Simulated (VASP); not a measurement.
# BAs: X-ray absorption with a core hole

Aim: an X-ray absorption edge of BAs by the supercell core-hole method. The cell has space group F-43m. The start is a cell from a database of measured crystal structures.

Method: PBE; plane waves and PAW (B, As, B), in the first sound run; inputs show where later runs differ, in VASP 6.6.1.

### 1. The starting structure

The structure is cubic, space group F-43m (No. 216). The conventional cell has a = 4.777 Å, b = 4.777 Å, c = 4.777 Å, α = 90.00°, β = 90.00°, γ = 90.00°. Nearest to B lie 4 As at 2.07 Å. Nearest to As lie 4 B at 2.07 Å. Farther neighbours are not listed.

### 2. Supercell without a hole

The cell without a hole gives, with ICORELEVEL = 1, the Kohn-Sham core levels of the initial state. It is a supercell, which puts a hole 5.9 Å from its nearest image.

INCAR reads:

```
SYSTEM = BAs
PREC = Accurate
ENCUT = 400
EDIFF = 1E-05
NELM = 100
ISMEAR = 0
SIGMA = 0.05
LREAL = .FALSE.
ALGO = Normal
GGA = PE
NBANDS = 36
LWAVE = .FALSE.
LCHARG = .FALSE.
KPAR = 2
NCORE = 4
ICORELEVEL = 1
```

POSCAR reads:

```
BAs
1.0
   -2.3885000000     -2.3885000000     -4.7770000000
   -2.3885000000     -2.3885000000      4.7770000000
   -2.3885000000      4.7770000000      2.3885000000
B As B
1 6 5
Direct
    0.6666666667      0.0000000000      0.3333333333
    0.5416666667      0.6250000000      0.3333333333
    0.3750000000      0.1250000000      0.0000000000
    0.8750000000      0.6250000000      0.0000000000
    0.7083333333      0.1250000000      0.6666666667
    0.2083333333      0.6250000000      0.6666666667
    0.0416666667      0.1250000000      0.3333333333
    0.5000000000      0.5000000000      0.0000000000
    0.0000000000      0.0000000000      0.0000000000
    0.8333333333      0.5000000000      0.6666666667
    0.3333333333      0.0000000000      0.6666666667
    0.1666666667      0.5000000000      0.3333333333
```

KPOINTS reads:

```
Automatic mesh
0
Gamma
3 3 3
0 0 0
```

The projector-augmented-wave data sets are B, As and B (PBE family, release 64).

On the command line:

```console
> mpirun -np 8 vasp_std
```

The log of the run:

```text
[banner, memory and clock lines left out]
running    8 mpi-ranks, on    1 nodes
 distrk:  each k-point on    4 cores,    2 groups
 distr:  one band on    4 cores,    1 groups

 POSCAR found type information on POSCAR B AsB
 POSCAR found :  3 types and      12 ions
 LDA part: xc-table for (Slater+PW92), standard interpolation
 POSCAR, INCAR and KPOINTS ok, starting setup
 FFT: planning ... GRIDC
 FFT: planning ... GRID_SOFT
 FFT: planning ... GRID
 WAVECAR not read
 entering main loop
       N       E                     dE             d eps       ncg     rms          rms(c)
DAV:   1     0.130359048055E+03    0.13036E+03   -0.17341E+04   720   0.949E+02
DAV:   2    -0.614496632808E+02   -0.19181E+03   -0.18014E+03   916   0.175E+02
DAV:   3    -0.721066265991E+02   -0.10657E+02   -0.10544E+02   932   0.408E+01
DAV:   4    -0.722388510384E+02   -0.13222E+00   -0.13182E+00   912   0.462E+00
DAV:   5    -0.722416293271E+02   -0.27783E-02   -0.27757E-02   924   0.580E-01    0.121E+01
DAV:   6    -0.687628528922E+02    0.34788E+01   -0.70275E+00   836   0.930E+00    0.605E+00
DAV:   7    -0.684198425008E+02    0.34301E+00   -0.11636E+00  1000   0.380E+00    0.225E+00
DAV:   8    -0.683766619288E+02    0.43181E-01   -0.10699E-01   864   0.135E+00    0.370E-01
DAV:   9    -0.683784938453E+02   -0.18319E-02   -0.65785E-03   936   0.346E-01    0.142E-01
DAV:  10    -0.683795162838E+02   -0.10224E-02   -0.20098E-03   868   0.170E-01    0.497E-02
DAV:  11    -0.683795783387E+02   -0.62055E-04   -0.23987E-04   932   0.683E-02    0.290E-02
DAV:  12    -0.683795754294E+02    0.29093E-05   -0.14818E-05   632   0.154E-02
   1 F= -.68379575E+02 E0= -.68379575E+02  d E =-.162505E-13
```

The job ended after 4.2 s (8 MPI ranks of Intel Xeon 6975P-C (Granite Rapids), shared host; peak memory 1.2 GiB).

Lines that name or quote the potential files are left out of all logs, and their timing lines are given in words.

Parts of OUTCAR (step 2):

```text
ion  position               nearest neighbor table
   1  0.667  0.000  0.333-   2 2.07   3 2.07   7 2.07   5 2.07
   2  0.542  0.625  0.333-   8 2.07   1 2.07  10 2.07  12 2.07
   3  0.375  0.125  0.000-  11 2.07   8 2.07   9 2.07   1 2.07
   4  0.875  0.625  0.000-  10 2.07   9 2.07   8 2.07  12 2.07
   5  0.708  0.125  0.667-   9 2.07  10 2.07  11 2.07   1 2.07
   6  0.208  0.625  0.667-   8 2.07  10 2.07  11 2.07  12 2.07
   7  0.042  0.125  0.333-   9 2.07   1 2.07  11 2.07  12 2.07
   8  0.500  0.500  0.000-   2 2.07   3 2.07   4 2.07   6 2.07
   9  0.000  0.000  0.000-   7 2.07   4 2.07   5 2.07   3 2.07
  10  0.833  0.500  0.667-   4 2.07   2 2.07   5 2.07   6 2.07
  11  0.333  0.000  0.667-   3 2.07   5 2.07   6 2.07   7 2.07
  12  0.167  0.500  0.333-   2 2.07   4 2.07   7 2.07   6 2.07

  LATTYP: Found a base centered monoclinic cell.
 ALAT       =     5.8506062506
 B/A-ratio  =     1.7320508076
 C/A-ratio  =     1.0000000000
 COS(beta)  =    -0.3333333333

 Subroutine GETGRP returns: Found  2 space group operations
 (whereof  1 operations were pure point group operations)

The static configuration has the point symmetry C_1 .
 The point group associated with its full space group is C_1h.

 Found     10 irreducible k-points:

   k-points           NKPTS =     10   k-points in BZ     NKDIM =     10   number of bands    NBANDS=     36

   dimension x,y,z NGX =    40 NGY =   40 NGZ =   40
   dimension x,y,z NGXF=    80 NGYF=   80 NGZF=   80

   ENCUT  =  400.0 eV  29.40 Ry    5.42 a.u.   9.54  9.54  9.54*2*pi/ulx,y,z

   NELECT =      48.0000    total number of electrons

 k-points in reciprocal lattice and weights: Automatic mesh
   0.00000000  0.00000000  0.00000000       0.037
   0.33333333  0.00000000  0.00000000       0.148
   0.00000000  0.33333333  0.00000000       0.074
   0.33333333  0.33333333  0.00000000       0.148
  -0.33333333  0.33333333  0.00000000       0.148
   0.00000000  0.00000000  0.33333333       0.074
   0.33333333  0.00000000  0.33333333       0.074
   0.00000000  0.33333333  0.33333333       0.148
   0.33333333  0.33333333  0.33333333       0.074
   0.33333333 -0.33333333  0.33333333       0.074

 the core state eigenenergies are
   1-  1s   -167.6463
   2-  1s -11706.2398  2s  -1474.8363  2p  -1291.6563  3s   -178.9700  3p   -122.3540
       3d    -29.3909
   3-  1s -11706.2398  2s  -1474.8363  2p  -1291.6563  3s   -178.9700  3p   -122.3540
       3d    -29.3909
   4-  1s -11706.2398  2s  -1474.8363  2p  -1291.6562  3s   -178.9699  3p   -122.3540
       3d    -29.3909
   5-  1s -11706.2398  2s  -1474.8363  2p  -1291.6563  3s   -178.9700  3p   -122.3540
       3d    -29.3909
   6-  1s -11706.2398  2s  -1474.8363  2p  -1291.6562  3s   -178.9699  3p   -122.3540
       3d    -29.3909
   7-  1s -11706.2397  2s  -1474.8362  2p  -1291.6562  3s   -178.9699  3p   -122.3539
       3d    -29.3909
   8-  1s   -167.6465
   9-  1s   -167.6465
  10-  1s   -167.6464
  11-  1s   -167.6465
  12-  1s   -167.6464

 E-fermi :   6.3850

 k-point     1 :       0.0000    0.0000    0.0000
  band No.  band energies     occupation
    ...
     20       4.3070      2.00000
     21       4.3072      2.00000
     22       6.1299      2.00000
     23       6.1301      2.00000
     24       6.1305      2.00000
     25       8.6074      0.00000
     26       8.6075      0.00000
     27       8.8183      0.00000
     28       9.3996      0.00000
     29       9.4001      0.00000
    ...

 k-point     2 :       0.3333    0.0000    0.0000
  band No.  band energies     occupation
    ...
     20       3.1062      2.00000
     21       3.3655      2.00000
     22       3.8407      2.00000
     23       4.3793      2.00000
     24       5.4478      2.00000
     25       9.3262      0.00000
     26       9.3725      0.00000
     27       9.7045      0.00000
     28       9.8241      0.00000
     29       9.9754      0.00000
    ...

 k-point     3 :       0.0000    0.3333    0.0000
  band No.  band energies     occupation
    ...
     20       3.1704      2.00000
     21       4.6127      2.00000
     22       4.6128      2.00000
     23       5.4474      2.00000
     24       5.4475      2.00000
     25       8.6078      0.00000
     26       8.6078      0.00000
     27       8.9895      0.00000
     28       9.4268      0.00000
     29      10.2874      0.00000
    ...

  Total        3.5566863      3.5566863      3.3914034      0.1120196     -0.0063229     -0.0063229
  in kB       34.8497096     34.8497096     33.2302074      1.0976089     -0.0619545     -0.0619544
  external PRESSURE =      34.3098755 kB  Pullay stress =       0.0000000 kB

  energy-cutoff  :      400.00
  volume of cell :      163.51
      direct lattice vectors                 reciprocal lattice vectors
    -2.388500000 -2.388500000 -4.777000000    -0.174447003 -0.034889401 -0.104668202
    -2.388500000 -2.388500000  4.777000000    -0.104668202 -0.104668202  0.104668202
    -2.388500000  4.777000000  2.388500000    -0.139557602  0.139557602  0.000000000

 POSITION                                       TOTAL-FORCE (eV/Angst)
 -----------------------------------------------------------------------------------
     -2.38850     -0.00000     -2.38850         0.004889      0.004889     -0.012979
     -3.58275     -1.19425      1.19425        -0.004887     -0.004887      0.012972
     -1.19425     -1.19425     -1.19425        -0.004891     -0.004875      0.012977
     -3.58275     -3.58275     -1.19425        -0.004887     -0.004876      0.012974
     -3.58275      1.19425     -1.19425        -0.004875     -0.004891      0.012977
     -3.58275      1.19425      3.58275        -0.004876     -0.004887      0.012974
     -1.19425      1.19425      1.19425        -0.004890     -0.004890      0.012971
     -2.38850     -2.38850      0.00000         0.004884      0.004879     -0.012971
      0.00000      0.00000      0.00000         0.004888      0.004885     -0.012975
     -4.77700      0.00000      0.00000         0.004879      0.004884     -0.012971
     -2.38850      2.38850      0.00000         0.004885      0.004888     -0.012975
     -2.38850     -0.00000      2.38850         0.004882      0.004882     -0.012974
 -----------------------------------------------------------------------------------
    total drift:                               -0.000101     -0.000091      0.000092

  FREE ENERGIE OF THE ION-ELECTRON SYSTEM (eV)
  ---------------------------------------------------
  free  energy   TOTEN  =       -68.3795754294 eV

  energy  without entropy=      -68.3795754294  energy(sigma->0) =      -68.37957543

[... 3 further parts left out ...]
```

These are scalar-relativistic Kohn-Sham levels of the ground state, with no core hole, so they are not binding energies.

Numbers from this step:

* free energy (TOTEN): -68.3796 eV
* Fermi energy: 6.385 eV
* pressure: 3.431 GPa

The two shallowest core shells, for the first atom of each element alone. Core levels, by row:

```tsv
atom	shell	level below the valence-band top (eV)
B1	1s	173.8
As2	3p	128.5
As2	3d	35.52
```

### 3. K edge, Wyckoff site B a, full hole

This step: supercell core-hole method, PBE, full hole; plane waves and PAW (B, As, B) (VASP 6.6.1).

One core electron is taken from the first atom, which POSCAR lists as a species of its own, and NELECT stays that of the neutral valence shell, so the cell is charged against a background. NBANDS covers the range above the edge. The first density still holds the charge taken from the core, which is what the BRMIX lines of the log report.

INCAR reads:

```
SYSTEM = BAs
PREC = Accurate
ENCUT = 400
EDIFF = 1E-06
NELM = 100
ISMEAR = 0
SIGMA = 0.05
LREAL = .FALSE.
ALGO = Normal
GGA = PE
NBANDS = 120
LWAVE = .FALSE.
LCHARG = .FALSE.
KPAR = 2
ICORELEVEL = 2
CLNT = 1
CLN = 1
CLL = 0
CLZ = 1
CH_LSPEC = .TRUE.
CH_NEDOS = 1500
CH_SIGMA = 0.5
NELECT = 48
```

POSCAR is that of step 2.

KPOINTS is that of step 2.

On the command line:

```console
> mpirun -np 8 vasp_std
```

The log of the run:

```text
[banner, memory and clock lines left out]
running    8 mpi-ranks, on    1 nodes
 distrk:  each k-point on    4 cores,    2 groups
 distr:  one band on    1 cores,    4 groups

 POSCAR found type information on POSCAR B AsB
 POSCAR found :  3 types and      12 ions
|                                                                             |
|           W    W    AA    RRRRR   N    N  II  N    N   GGGG   !!!           |
|           W    W   A  A   R    R  NN   N  II  NN   N  G    G  !!!           |
|           W    W  A    A  R    R  N N  N  II  N N  N  G       !!!           |
|           W WW W  AAAAAA  RRRRR   N  N N  II  N  N N  G  GGG   !            |
|           WW  WW  A    A  R   R   N   NN  II  N   NN  G    G                |
|           W    W  A    A  R    R  N    N  II  N    N   GGGG   !!!           |
|                                                                             |
|     For optimal performance we recommend to set                             |
|       NCORE = 2 up to number-of-cores-per-socket                            |
|     NCORE specifies how many cores store one orbital (NPAR=cpu/NCORE).      |
|     This setting can greatly improve the performance of VASP for DFT.       |
|     The default, NCORE=1 might be grossly inefficient on modern             |
|     multi-core architectures or massively parallel machines. Do your        |
|     Unfortunately you need to use the default for GW and RPA                |
|     calculations (for HF NCORE is supported but not extensively tested      |
|     yet).                                                                   |
|                                                                             |

 LDA part: xc-table for (Slater+PW92), standard interpolation
 POSCAR, INCAR and KPOINTS ok, starting setup
 FFT: planning ... GRIDC
 FFT: planning ... GRID_SOFT
 FFT: planning ... GRID
 WAVECAR not read
 entering main loop
       N       E                     dE             d eps       ncg     rms          rms(c)
DAV:   1     0.817785011375E+02    0.81779E+02   -0.13175E+04  2400   0.283E+02
DAV:   2    -0.108591811264E+03   -0.19037E+03   -0.17792E+03  2888   0.887E+01
DAV:   3    -0.115783156438E+03   -0.71913E+01   -0.70775E+01  2848   0.149E+01
DAV:   4    -0.115805614739E+03   -0.22458E-01   -0.22454E-01  2816   0.822E-01
DAV:   5    -0.115805640875E+03   -0.26137E-04   -0.26136E-04  2760   0.317E-02BRMIX: very serious problems
 the old and the new charge density differ
 old charge density:    49.00000 new   48.00000
BRMIX: very serious problems
 the old and the new charge density differ
 old charge density:    49.00000 new   48.00000
    0.225E+01
DAV:   6    -0.101750109797E+03    0.14056E+02   -0.16493E+00  2584   0.118E+01    0.616E+00
DAV:   7    -0.101345780302E+03    0.40433E+00   -0.30268E+00  2648   0.327E+00    0.351E+00
DAV:   8    -0.101252935309E+03    0.92845E-01   -0.25864E-01  2848   0.876E-01    0.150E+00
DAV:   9    -0.101245288374E+03    0.76469E-02   -0.21442E-02  2712   0.265E-01    0.284E-01
DAV:  10    -0.101247166030E+03   -0.18777E-02   -0.13233E-03  2800   0.614E-02    0.117E-01
DAV:  11    -0.101247651183E+03   -0.48515E-03   -0.31851E-04  2608   0.360E-02    0.239E-02
DAV:  12    -0.101247653727E+03   -0.25439E-05   -0.18884E-05  2912   0.783E-03    0.143E-02
DAV:  13    -0.101247664226E+03   -0.10498E-04   -0.84580E-06  2624   0.545E-03    0.223E-03
DAV:  14    -0.101247664608E+03   -0.38213E-06   -0.90509E-07  2760   0.174E-03
   1 F= -.10124766E+03 E0= -.10124766E+03  d E =-.885049E-17
 Starting Core_Hole_Spec
 Ending Core_Hole_Spec
```

Wall time 11 s (8 MPI ranks); peak memory 1.4 GiB; 74 s of CPU time.

From OUTCAR (step 3):

```text
NELECT = 48

 ion  position               nearest neighbor table
   1  0.667  0.000  0.333-   2 2.07   3 2.07   7 2.07   5 2.07
   2  0.542  0.625  0.333-   8 2.07   1 2.07  10 2.07  12 2.07
   3  0.375  0.125  0.000-  11 2.07   8 2.07   9 2.07   1 2.07
   4  0.875  0.625  0.000-  10 2.07   9 2.07   8 2.07  12 2.07
   5  0.708  0.125  0.667-   9 2.07  10 2.07  11 2.07   1 2.07
   6  0.208  0.625  0.667-   8 2.07  10 2.07  11 2.07  12 2.07
   7  0.042  0.125  0.333-   9 2.07   1 2.07  11 2.07  12 2.07
   8  0.500  0.500  0.000-   2 2.07   3 2.07   4 2.07   6 2.07
   9  0.000  0.000  0.000-   7 2.07   4 2.07   5 2.07   3 2.07
  10  0.833  0.500  0.667-   4 2.07   2 2.07   5 2.07   6 2.07
  11  0.333  0.000  0.667-   3 2.07   5 2.07   6 2.07   7 2.07
  12  0.167  0.500  0.333-   2 2.07   4 2.07   7 2.07   6 2.07

 Found     10 irreducible k-points:

   k-points           NKPTS =     10   k-points in BZ     NKDIM =     10   number of bands    NBANDS=    120

 the core state eigenenergies are
   1-  1s   -207.3098
   2-  1s -11706.7723  2s  -1475.2947  2p  -1292.1249  3s   -179.3164  3p   -122.6960
       3d    -29.7133
   3-  1s -11706.9867  2s  -1475.5057  2p  -1292.3364  3s   -179.5204  3p   -122.8997
       3d    -29.9160
   4-  1s -11706.1216  2s  -1474.6827  2p  -1291.5078  3s   -178.7493  3p   -122.1306
       3d    -29.1573
   5-  1s -11706.9867  2s  -1475.5057  2p  -1292.3364  3s   -179.5204  3p   -122.8997
       3d    -29.9160
   6-  1s -11706.1216  2s  -1474.6828  2p  -1291.5078  3s   -178.7493  3p   -122.1306
       3d    -29.1573
   7-  1s -11707.0072  2s  -1475.5256  2p  -1292.3565  3s   -179.5393  3p   -122.9186
       3d    -29.9347
   8-  1s   -167.5494
   9-  1s   -167.8427
  10-  1s   -167.5494
  11-  1s   -167.8427
  12-  1s   -167.5706

 E-fermi :   6.2079

 k-point     1 :       0.0000    0.0000    0.0000
  band No.  band energies     occupation
    ...
     20       3.9438      2.00000
     21       3.9631      2.00000
     22       5.8099      2.00000
     23       5.9095      2.00000
     24       5.9231      2.00000
     25       7.9209      0.00000
     26       8.4449      0.00000
     27       8.7121      0.00000
     28       9.1068      0.00000
     29       9.1645      0.00000
    ...

 k-point     2 :       0.3333    0.0000    0.0000
  band No.  band energies     occupation
    ...
     20       2.9887      2.00000
     21       3.1830      2.00000
     22       3.6540      2.00000
     23       4.2794      2.00000
     24       5.2100      2.00000
     25       8.5620      0.00000
     26       8.9199      0.00000
     27       9.2363      0.00000
     28       9.6507      0.00000
     29       9.7811      0.00000
    ...

  Total      -10.0954135    -10.0954135    -10.3816240      0.1043118      0.0302954      0.0302955
  in kB      -98.9185432    -98.9185432   -101.7229382      1.0220847      0.2968459      0.2968459
  external PRESSURE =     -99.8533415 kB  Pullay stress =       0.0000000 kB

 POSITION                                       TOTAL-FORCE (eV/Angst)
 -----------------------------------------------------------------------------------
     -2.38850     -0.00000     -2.38850         0.060805      0.060805     -0.005113
     -3.58275     -1.19425      1.19425        -0.138147     -0.138147      0.015205
     -1.19425     -1.19425     -1.19425        -0.594360      0.219217     -0.049527
     -3.58275     -3.58275     -1.19425         0.154360      0.177980     -0.104893
     -3.58275      1.19425     -1.19425         0.219217     -0.594360     -0.049527
     -3.58275      1.19425      3.58275         0.177980      0.154360     -0.104893
     -1.19425      1.19425      1.19425         0.145852      0.145852      0.406391
     -2.38850     -2.38850      0.00000        -0.349382     -0.139451      0.029307
      0.00000      0.00000      0.00000         0.275391      0.249310     -0.307455
     -4.77700      0.00000      0.00000        -0.139451     -0.349382      0.029307
     -2.38850      2.38850      0.00000         0.249310      0.275391     -0.307455
     -2.38850     -0.00000      2.38850        -0.061576     -0.061576      0.448652
 -----------------------------------------------------------------------------------
    total drift:                               -0.000115     -0.000108      0.000097

  FREE ENERGIE OF THE ION-ELECTRON SYSTEM (eV)
  ---------------------------------------------------
  free  energy   TOTEN  =      -101.2476646076 eV

  energy  without entropy=     -101.2476646076  energy(sigma->0) =     -101.24766461

[... 7 parts as in an earlier step ...]

[... 4 further parts left out ...]
```

Numbers from this step:

* free energy (TOTEN): -101.2477 eV
* Fermi energy: 6.208 eV

Smoothed further by a Gaussian, to a width of roughly 1 to 1.2 eV in all; heights scale with one over the cell volume; the energy axis is the program's own, and the fall at its high end is where NBANDS ends. Table of imaginary dielectric function times 10^5 by photon energy; read off at these points:

```tsv
photon energy (eV)	xx	zz
186.0	0.00597	0.0110
187.0	1.85	2.88
188.0	18.9	23.2
189.0	12.2	12.5
190.0	40.5	56.1
191.0	254	222
191.4	298	256
192.0	256	250
193.0	243	252
193.5	247	273
194.0	208	240
195.0	174	157
196.0	140	126
197.0	137	154
198.0	109	96.6
199.0	113	114
200.0	138	134
201.0	73.9	80.6
202.0	33.4	34.2
203.0	70.3	73.3
204.0	80.7	77.6
204.9	104	102
205.0	102	99.8
206.0	34.2	32.0
207.0	23.4	26.5
208.0	47.0	47.7
209.0	43.4	47.4
210.0	72.7	66.8
211.0	74.4	67.4
212.0	95.5	94.8
213.0	71.4	85.4
214.0	67.3	66.0
215.0	59.3	63.0
216.0	72.5	72.0
217.0	79.8	68.8
218.0	61.3	55.4
219.0	44.3	48.3
220.0	57.8	57.4
221.0	18.8	23.5
222.0	0.939	1.63
223.0	0.00252	0.00464
```

The smoothed xx curve reaches a tenth of its top at about 190 eV.

(Part 1 of 2 ends here.)

[Lines on the potential files, build, host, timing and source positions are cut from VASP's logs without a mark.]

[Logs are printed without paths, hosts, clocks, repeated set-up lines and the standing remarks that a program may print on its own settings, such as how far it seeks lower states.]

[Hosts, paths, dates, database ids (printed as entryN), source tags and the programs' standing remarks are cut or masked in the printed files.]
